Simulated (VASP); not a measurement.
# Gap, carriers and strain in HfS2 (P-3m1), part 4 of 10

Wanted: where the band edges of HfS2 lie, how heavy the carriers are and how strain moves the gap. The start is a computed cell from the Materials Project.

VASP 6.6.1, plane waves and PAW; the level of theory is named at each step.

So far, least gap on mesh and path (eV): step 3 (bands on a dense mesh, PBE) 1.17; step 5 (bands with spin-orbit coupling, PBE, spin-orbit coupling) 1.11.

**7. Dielectric tensor, Born charges and zone-centre modes**

This step: PBE; plane waves and PAW (Hf_pv, S) (VASP 6.6.1).

Perturbation theory gives the screening, the Born charges and the zone-centre modes; it wants a tight threshold.

INCAR

```
SYSTEM = HfS2
PREC = Accurate
ENCUT = 400
EDIFF = 1E-08
NELM = 100
ISMEAR = 0
SIGMA = 0.02
LREAL = .FALSE.
ALGO = Normal
GGA = PE
NBANDS = 17
LASPH = .TRUE.
LORBIT = 11
LWAVE = .FALSE.
LCHARG = .FALSE.
KPAR = 4
IBRION = 8
LEPSILON = .TRUE.
```

POSCAR

```
HfS2
1.0
    3.6396640000      0.0000000000      0.0000000000
   -1.8198320000      3.1520420000      0.0000000000
    0.0000000000      0.0000000000      6.0555620000
Hf S
1 2
Direct
    0.0000000000      0.0000000000      0.0000000000
    0.6666670000      0.3333330000      0.7618284402
    0.3333330000      0.6666670000      0.2381715598
```

KPOINTS

```
Automatic mesh
0
Gamma
12 12 8
0 0 0
```

Potentials, in the order of the species: Hf_pv and S (PBE family, release 64).

On the command line:

```bash
> mpirun -np 4 vasp_std
```

Output:

```text
[... set-up lines as in an earlier step ...]
 entering main loop
       N       E                     dE             d eps       ncg     rms          rms(c)
DAV:   1     0.791622317587E+02    0.79162E+02   -0.96270E+03  4542   0.932E+02
DAV:   2    -0.202167979432E+02   -0.99379E+02   -0.96986E+02  5940   0.217E+02
DAV:   3    -0.246985680852E+02   -0.44818E+01   -0.44709E+01  5908   0.421E+01
DAV:   4    -0.247529134985E+02   -0.54345E-01   -0.54318E-01  6288   0.539E+00
DAV:   5    -0.247541013242E+02   -0.11878E-02   -0.11876E-02  6272   0.726E-01    0.486E+01
DAV:   6    -0.230090731054E+02    0.17450E+01   -0.48400E+00  5183   0.106E+01    0.364E+01
DAV:   7    -0.229720409031E+02    0.37032E-01   -0.16768E+00  6029   0.747E+00    0.357E+00
DAV:   8    -0.229147208206E+02    0.57320E-01   -0.27435E-01  5338   0.295E+00    0.176E+00
DAV:   9    -0.229116678554E+02    0.30530E-02   -0.26463E-02  5948   0.983E-01    0.725E-01
DAV:  10    -0.229117906942E+02   -0.12284E-03   -0.31183E-03  5751   0.297E-01    0.338E-01
DAV:  11    -0.229118603131E+02   -0.69619E-04   -0.12264E-04  5953   0.787E-02    0.160E-01
DAV:  12    -0.229118611378E+02   -0.82469E-06   -0.27232E-05  5642   0.284E-02    0.274E-02
DAV:  13    -0.229118640516E+02   -0.29138E-05   -0.68355E-06  5585   0.148E-02    0.922E-03
DAV:  14    -0.229118642852E+02   -0.23357E-06   -0.85753E-07  5984   0.581E-03    0.447E-03
DAV:  15    -0.229118643484E+02   -0.63244E-07   -0.22292E-08  5574   0.894E-04    0.217E-03
DAV:  16    -0.229118644090E+02   -0.60651E-07   -0.35478E-08  5011   0.992E-04    0.781E-04
DAV:  17    -0.229118643880E+02    0.21086E-07   -0.11601E-09  4068   0.185E-04    0.840E-04
DAV:  18    -0.229118643817E+02    0.63105E-08   -0.62379E-10  2752   0.128E-04
   1 F= -.22911864E+02 E0= -.22911864E+02  d E =-.111761E-47
 Linear response reoptimize wavefunctions to high precision
DAV:   1    -0.229118643880E+02   -0.63451E-08   -0.75850E-11  3492   0.570E-05
DAV:   2    -0.229118643880E+02   -0.48658E-10   -0.80655E-12  2665   0.205E-05
 Linear response G [H, r] |phi>, progress :
  Direction:   1
       N       E                     dE             d eps       ncg     rms
RMM:   1    -0.764062282801E+02   -0.76406E+02    0.12536E+03  5568   0.220E+02
RMM:   2    -0.885043826135E+02   -0.12098E+02   -0.64191E+01  8918   0.374E+01
RMM:   3    -0.887457551070E+02   -0.24137E+00   -0.44997E+00  9280   0.979E+00
RMM:   4    -0.887157003363E+02    0.30055E-01   -0.30157E-01  9643   0.258E+00
RMM:   5    -0.887148964583E+02    0.80388E-03   -0.41127E-02 10266   0.742E-01
RMM:   6    -0.887148614633E+02    0.34995E-04   -0.37563E-03  9927   0.205E-01
RMM:   7    -0.887148826061E+02   -0.21143E-04   -0.16559E-04 10128   0.633E-02
RMM:   8    -0.887148837776E+02   -0.11716E-05   -0.15376E-04 10102   0.211E-02
RMM:   9    -0.887148831655E+02    0.61210E-06   -0.12919E-04 10052   0.970E-03
RMM:  10    -0.887148831818E+02   -0.16280E-07    0.42275E-05  9709   0.647E-03
RMM:  11    -0.887148833158E+02   -0.13394E-06   -0.33022E-05  9528   0.551E-03
RMM:  12    -0.887148830074E+02    0.30832E-06   -0.10760E-04  9366   0.526E-03
RMM:  13    -0.887148833657E+02   -0.35823E-06   -0.96514E-05  8974   0.520E-03
RMM:  14    -0.887148828506E+02    0.51504E-06   -0.11913E-04  8649   0.517E-03
 Linear response G [H, r] |phi>, progress :
  Direction:   2
       N       E                     dE             d eps       ncg     rms
RMM:   1    -0.760664548246E+02   -0.76066E+02    0.11666E+03  5588   0.215E+02
RMM:   2    -0.889523754930E+02   -0.12886E+02   -0.59982E+01  8950   0.367E+01
RMM:   3    -0.891113602429E+02   -0.15898E+00   -0.40636E+00  9408   0.948E+00
RMM:   4    -0.890942026360E+02    0.17158E-01   -0.27502E-01  9550   0.251E+00
RMM:   5    -0.890944182778E+02   -0.21564E-03   -0.38259E-02 10261   0.739E-01
RMM:   6    -0.890946551001E+02   -0.23682E-03   -0.37646E-03  9821   0.203E-01
RMM:   7    -0.890946920207E+02   -0.36921E-04   -0.37291E-04 10071   0.610E-02
RMM:   8    -0.890946936070E+02   -0.15863E-05   -0.97269E-07 10095   0.198E-02
RMM:   9    -0.890946938314E+02   -0.22443E-06   -0.43660E-05 10082   0.906E-03
RMM:  10    -0.890946926904E+02    0.11410E-05    0.10326E-04  9725   0.608E-03
RMM:  11    -0.890946935649E+02   -0.87450E-06   -0.19235E-05  9621   0.532E-03
RMM:  12    -0.890946935029E+02    0.61992E-07   -0.13560E-04  9399   0.509E-03
RMM:  13    -0.890946932374E+02    0.26555E-06   -0.97039E-05  9044   0.504E-03
RMM:  14    -0.890946931628E+02    0.74616E-07   -0.14567E-04  8813   0.502E-03
 Linear response G [H, r] |phi>, progress :
  Direction:   3
       N       E                     dE             d eps       ncg     rms
RMM:   1    -0.740857078122E+02   -0.74086E+02    0.11718E+03  5830   0.213E+02
RMM:   2    -0.887842075569E+02   -0.14698E+02   -0.54204E+01  8958   0.359E+01
RMM:   3    -0.890215925927E+02   -0.23739E+00   -0.44049E+00  9212   0.972E+00
RMM:   4    -0.890069069623E+02    0.14686E-01   -0.27499E-01  9656   0.253E+00
RMM:   5    -0.890076898461E+02   -0.78288E-03   -0.38537E-02 10136   0.746E-01
RMM:   6    -0.890078243647E+02   -0.13452E-03   -0.31463E-03  9679   0.193E-01
RMM:   7    -0.890078489222E+02   -0.24558E-04   -0.42225E-04  9939   0.579E-02
RMM:   8    -0.890078494421E+02   -0.51987E-06    0.46109E-06  9921   0.184E-02
RMM:   9    -0.890078495303E+02   -0.88208E-07    0.11947E-04  9954   0.814E-03
RMM:  10    -0.890078494114E+02    0.11886E-06    0.59720E-05  9520   0.537E-03
RMM:  11    -0.890078495874E+02   -0.17599E-06   -0.19409E-05  9281   0.469E-03
RMM:  12    -0.890078496781E+02   -0.90746E-07    0.46997E-05  8917   0.448E-03
RMM:  13    -0.890078497015E+02   -0.23386E-07   -0.11126E-04  8715   0.444E-03
RMM:  14    -0.890078497156E+02   -0.14039E-07   -0.31608E-05  8469   0.442E-03
 Linear response to external field (no local field effect), progress :
  Direction:   1
       N       E                     dE             d eps       ncg     rms          rms(c)
RMM:   1    -0.168765152828E+01   -0.16877E+01   -0.98918E+00 10081   0.569E+00
RMM:   2    -0.179734626805E+01   -0.10969E+00   -0.51072E-02  7750   0.950E-01
RMM:   3    -0.179871223657E+01   -0.13660E-02   -0.30655E-03  7613   0.146E-01
RMM:   4    -0.179880204152E+01   -0.89805E-04   -0.23316E-04  8251   0.354E-02
RMM:   5    -0.179880763644E+01   -0.55949E-05   -0.20298E-05  8261   0.866E-03
RMM:   6    -0.179880817697E+01   -0.54053E-06   -0.28024E-06  8367   0.251E-03
RMM:   7    -0.179880819953E+01   -0.22561E-07   -0.55584E-07  7408   0.946E-04
RMM:   8    -0.179880820349E+01   -0.39587E-08   -0.32711E-07  6643   0.543E-04
RMM:   9    -0.179880820568E+01   -0.21828E-08   -0.14398E-06  6282   0.439E-04
[...]
o |phi(0)>         468           8  1.406753275252450E-004
 HAMIL_LR internal error: the vector H(1)-e(1) S(1) |phi(0)> is not orthogonal t
 o |phi(0)>         468          10  1.755376921258739E-004
 HAMIL_LR internal error: the vector H(1)-e(1) S(1) |phi(0)> is not orthogonal t
 o |phi(0)>         461          10  1.122372880225353E-004
 HAMIL_LR internal error: the vector H(1)-e(1) S(1) |phi(0)> is not orthogonal t
 o |phi(0)>         526           8  1.363510607523127E-004
 HAMIL_LR internal error: the vector H(1)-e(1) S(1) |phi(0)> is not orthogonal t
 o |phi(0)>         472           8  1.301885149587768E-004
 HAMIL_LR internal error: the vector H(1)-e(1) S(1) |phi(0)> is not orthogonal t
 o |phi(0)>         526          11  2.199174442351487E-004
 HAMIL_LR internal error: the vector H(1)-e(1) S(1) |phi(0)> is not orthogonal t
 o |phi(0)>         472          10  1.635445434100974E-004
 HAMIL_LR internal error: the vector H(1)-e(1) S(1) |phi(0)> is not orthogonal t
 o |phi(0)>         526          16  1.241933672683270E-004
 HAMIL_LR internal error: the vector H(1)-e(1) S(1) |phi(0)> is not orthogonal t
 o |phi(0)>         530           8  1.476028460984328E-004
 HAMIL_LR internal error: the vector H(1)-e(1) S(1) |phi(0)> is not orthogonal t
 o |phi(0)>         530          10  1.887034789319723E-004
 HAMIL_LR internal error: the vector H(1)-e(1) S(1) |phi(0)> is not orthogonal t
 o |phi(0)>         534           8  1.491436351320138E-004
 HAMIL_LR internal error: the vector H(1)-e(1) S(1) |phi(0)> is not orthogonal t
 o |phi(0)>         534          10  2.010889456296183E-004
 HAMIL_LR internal error: the vector H(1)-e(1) S(1) |phi(0)> is not orthogonal t
 o |phi(0)>         480          10  1.304400400605754E-004
 HAMIL_LR internal error: the vector H(1)-e(1) S(1) |phi(0)> is not orthogonal t
 o |phi(0)>         538           8  1.018573535774975E-004
 HAMIL_LR internal error: the vector H(1)-e(1) S(1) |phi(0)> is not orthogonal t
 o |phi(0)>         538          11  1.398501969229610E-004
 HAMIL_LR internal error: the vector H(1)-e(1) S(1) |phi(0)> is not orthogonal t
 o |phi(0)>         488           6  1.018812791521216E-004
 HAMIL_LR internal error: the vector H(1)-e(1) S(1) |phi(0)> is not orthogonal t
 o |phi(0)>         550           8  1.403861356971976E-004
 HAMIL_LR internal error: the vector H(1)-e(1) S(1) |phi(0)> is not orthogonal t
 o |phi(0)>         550          10  1.687935071993836E-004
 HAMIL_LR internal error: the vector H(1)-e(1) S(1) |phi(0)> is not orthogonal t
 o |phi(0)>         562           8  1.224929767610697E-004
 HAMIL_LR internal error: the vector H(1)-e(1) S(1) |phi(0)> is not orthogonal t
 o |phi(0)>         562          10  1.362421858015841E-004
 HAMIL_LR internal error: the vector H(1)-e(1) S(1) |phi(0)> is not orthogonal t
 o |phi(0)>         493           8  1.309917725981534E-004
 HAMIL_LR internal error: the vector H(1)-e(1) S(1) |phi(0)> is not orthogonal t
 o |phi(0)>         493          10  1.364260474752896E-004
 HAMIL_LR internal error: the vector H(1)-e(1) S(1) |phi(0)> is not orthogonal t
 o |phi(0)>         497           8  1.104937976435273E-004
 HAMIL_LR internal error: the vector H(1)-e(1) S(1) |phi(0)> is not orthogonal t
 o |phi(0)>         508           9  1.027574001647995E-004
 HAMIL_LR internal error: the vector H(1)-e(1) S(1) |phi(0)> is not orthogonal t
 o |phi(0)>         574           8  1.115425650193153E-004
 HAMIL_LR internal error: the vector H(1)-e(1) S(1) |phi(0)> is not orthogonal t
 o |phi(0)>         574           9  1.010988828488990E-004
 HAMIL_LR internal error: the vector H(1)-e(1) S(1) |phi(0)> is not orthogonal t
 o |phi(0)>         513           8  1.029224021664964E-004
 HAMIL_LR internal error: the vector H(1)-e(1) S(1) |phi(0)> is not orthogonal t
 o |phi(0)>         517           8  1.151405042657616E-004
 HAMIL_LR internal error: the vector H(1)-e(1) S(1) |phi(0)> is not orthogonal t
 o |phi(0)>         528           8  1.418517718097430E-004
 HAMIL_LR internal error: the vector H(1)-e(1) S(1) |phi(0)> is not orthogonal t
 o |phi(0)>         528          11  1.970222157500617E-004
 HAMIL_LR internal error: the vector H(1)-e(1) S(1) |phi(0)> is not orthogonal t
 o |phi(0)>         528          16  1.077755559249763E-004
 HAMIL_LR internal error: the vector H(1)-e(1) S(1) |phi(0)> is not orthogonal t
 o |phi(0)>         532           8  1.497373662987778E-004
 HAMIL_LR internal error: the vector H(1)-e(1) S(1) |phi(0)> is not orthogonal t
 o |phi(0)>         532          10  1.928113505701573E-004
 HAMIL_LR internal error: the vector H(1)-e(1) S(1) |phi(0)> is not orthogonal t
 o |phi(0)>         536           8  1.486553788756480E-004
 HAMIL_LR internal error: the vector H(1)-e(1) S(1) |phi(0)> is not orthogonal t
 o |phi(0)>         536          10  2.048793224879294E-004
 HAMIL_LR internal error: the vector H(1)-e(1) S(1) |phi(0)> is not orthogonal t
 o |phi(0)>         529           9  1.231207675455163E-004
 HAMIL_LR internal error: the vector H(1)-e(1) S(1) |phi(0)> is not orthogonal t
 o |phi(0)>         540           8  1.131748559007623E-004
 HAMIL_LR internal error: the vector H(1)-e(1) S(1) |phi(0)> is not orthogonal t
 o |phi(0)>         540          10  1.680780319098032E-004
 HAMIL_LR internal error: the vector H(1)-e(1) S(1) |phi(0)> is not orthogonal t
 o |phi(0)>         545           8  1.206407740550180E-004
 HAMIL_LR internal error: the vector H(1)-e(1) S(1) |phi(0)> is not orthogonal t
 o |phi(0)>         545          10  1.703338004153364E-004
 HAMIL_LR internal error: the vector H(1)-e(1) S(1) |phi(0)> is not orthogonal t
 o |phi(0)>         560          10  1.167703669589515E-004
 HAMIL_LR internal error: the vector H(1)-e(1) S(1) |phi(0)> is not orthogonal t
 o |phi(0)>         572           9  1.141772116557832E-004
 HAMIL_LR internal error: the vector H(1)-e(1) S(1) |phi(0)> is not orthogonal t
 o |phi(0)>         576           8  1.184476191712150E-004
 HAMIL_LR internal error: the vector H(1)-e(1) S(1) |phi(0)> is not orthogonal t
 o |phi(0)>         576           9  1.009401267842436E-004
RMM:  13    -0.105532796319E+00   -0.55077E-08    0.95755E-08 51328   0.119E-04    0.602E-05
 first order change of Fermi-energy   0.38113E-03
 force on displaced ion       2 direction 1 :  -4.724  -0.000  -0.000
 Born effective charge ion    2 direction 1 :  -3.365  -0.000  -0.000
 Linear response progress:
  Degree of freedom:   4/  4
       N       E                     dE             d eps       ncg     rms          rms(c)
RMM:   1    -0.125642828685E+00   -0.12564E+00    0.26095E-02 10922   0.190E+00
RMM:   2    -0.124817710343E+00    0.82512E-03   -0.25438E-03  7389   0.308E-01    0.562E-01
RMM:   3    -0.125008052573E+00   -0.19034E-03   -0.56830E-04  7559   0.964E-02    0.303E-01
RMM:   4    -0.125307870913E+00   -0.29982E-03   -0.17495E-04  7836   0.498E-02    0.680E-02
RMM:   5    -0.125317468114E+00   -0.95972E-05   -0.69982E-06  8047   0.170E-02    0.134E-02
RMM:   6    -0.125292351913E+00    0.25116E-04   -0.26527E-06  7846   0.541E-03    0.697E-03
RMM:   7    -0.125289981937E+00    0.23700E-05   -0.12557E-06  8109   0.239E-03    0.172E-03
RMM:   8    -0.125298524367E+00   -0.85424E-05   -0.28290E-07  8228   0.102E-03    0.458E-04
RMM:   9    -0.125298446393E+00    0.77974E-07    0.26924E-08  8389   0.325E-04    0.264E-04
RMM:  10    -0.125297818804E+00    0.62759E-06    0.38974E-08  8086   0.246E-04    0.123E-04
RMM:  11    -0.125297942899E+00   -0.12410E-06   -0.54150E-08  8435   0.141E-04    0.558E-05
RMM:  12    -0.125298042755E+00   -0.99855E-07    0.48083E-08  8990   0.119E-04    0.164E-05
RMM:  13    -0.125297982694E+00    0.60060E-07    0.81221E-08  9182   0.108E-04    0.996E-06
RMM:  14    -0.125297998433E+00   -0.15739E-07    0.24089E-10  9097   0.105E-04    0.350E-06
RMM:  15    -0.125297995633E+00    0.27999E-08    0.42002E-08  8689   0.104E-04    0.121E-06
 first order change of Fermi-energy  -0.51574E+00
 force on displaced ion       2 direction 3 :   0.000  -0.000  -9.980
 Born effective charge ion    2 direction 3 :   0.000  -0.000  -0.871
 Born effective charges drift removed
 Linear response finished
```

Run time: 13 min. Hardware: 4 MPI ranks of Intel Xeon Platinum 8488C (Sapphire Rapids), shared host; peak memory 4.1 GiB; 51 min of CPU time.

(Continued in part 5 of 10.)

[Lines on the potential files, build, host, timing and source positions are cut from VASP's logs without a mark.]

[Logs are printed without paths, hosts, clocks, repeated set-up lines and the standing remarks that a program may print on its own settings, such as how far it seeks lower states.]

[Hosts, paths, dates, database ids (printed as entryN), source tags and the programs' standing remarks are cut or masked in the printed files.]

[In band tables of VASP the shares of atoms and orbitals are scaled to a sum of 1 inside the atoms' spheres.]

[Gaps and slopes under strain along one axis are those of the sampled path and mesh points; where strain splits equal valleys, another of them can be the edge.]
